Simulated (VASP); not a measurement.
## CeNiC2: pressure against volume scale, fitted and tested on a withheld row

System: CeNiC2, 1 Ce, 1 Ni and 2 C in the cell, space group Amm2. From the study “CeNiC2 with rev-vdW-DF2 + U: from relaxation to properties”.

Method: rev-vdW-DF2, DFT+U (Ce f 7 eV, Ni d 3 eV), zero-moment start; plane waves and PAW (Ce, Ni, C) (VASP 6.6.1). Settings shared by all rows: PAW datasets (Ce, Ni, C), PAW release PBE 64, 5×5×5 k-mesh, ENCUT 520 eV, ISMEAR 0, SIGMA 0.05 eV. At rev-vdW-DF2 + U the magnetic starts gave no state below the non-magnetic one; other levels were not tested for magnetism. Spin-orbit coupling is left out, and with elements this heavy it would split and shift bands near the Fermi level. The k-sampling is coarse for a metal, so the Fermi level, pressures and the shape of the cell carry errors. No search among competing phases was made, and a listed structure need not be the one stable at ambient conditions. All values are for a static lattice at zero temperature.

The table, with one value held back:

```csv
volume scale,pressure (GPa)
0.94,12.22
0.96,7.66
0.98,?
1,-0.05
1.02,-3.32
1.04,-6.28
1.06,-8.92
```

**Question.** What pressure should the row at volume scale = 0.98 hold? Fit a suitable law to the other rows.

**Law.** The bulk modulus is B = −dP/d ln V, and it changes with volume, so the pressure is fitted as a parabola in u = ln(V/1). In symbols, P = c0 + c1 u + c2 u², with pressure in GPa.

**Fit.** Least squares on 6 rows gives c0 = -0.045359, c1 = -174.213 and c2 = 381.193.

```csv
volume scale,u,computed,fit,computed − fit
0.94,-0.061875,12.22,12.194,0.026
0.96,-0.040822,7.66,7.702,-0.042
1,0,-0.05,-0.045,-0.005
1.02,0.019803,-3.32,-3.346,0.026
1.04,0.039221,-6.28,-6.292,0.012
1.06,0.058269,-8.92,-8.902,-0.018
```

At V = 1, where u = 0, the slope gives B = −dP/d ln V = 174 GPa. The fit crosses zero pressure at u = -2.6e-4, V = 0.9997.

Shape and fractional positions are held, so this modulus can lie above that of a cell free to relax.

**Prediction.** At volume scale = 0.98, u = -0.020203, so the law predicts 3.630 GPa. The computed value is 3.60 GPa, 0.030 below the prediction (0.8 % of it). The row lies between fitted rows, so this is an interpolation. The miss is about equal to the rms residual of the fit, 0.024.

Wall times in the study that this comes from, which may hold more runs than are used here (VASP, SCF, rev-vdW-DF2+U, spin-polarised, CeNiC2, 4 atoms, k-mesh 5×5×5, cutoff 520 eV): 7 runs, 52 to 62 s each, on 8 MPI ranks of AMD EPYC 9R45 (Zen 5), shared host.

[Lines on the potential files, build, host, timing and source positions are cut from VASP's logs without a mark.]

[Logs are printed without paths, hosts, clocks, repeated set-up lines and the standing remarks that a program may print on its own settings, such as how far it seeks lower states.]

[Hosts, paths, dates, database ids (printed as entryN), source tags and the programs' standing remarks are cut or masked in the printed files.]

[A measured line is paired with the nearest computed mode of its activity, which favours agreement.]

[In band tables of VASP the shares of atoms and orbitals are scaled to a sum of 1 inside the atoms' spheres.]
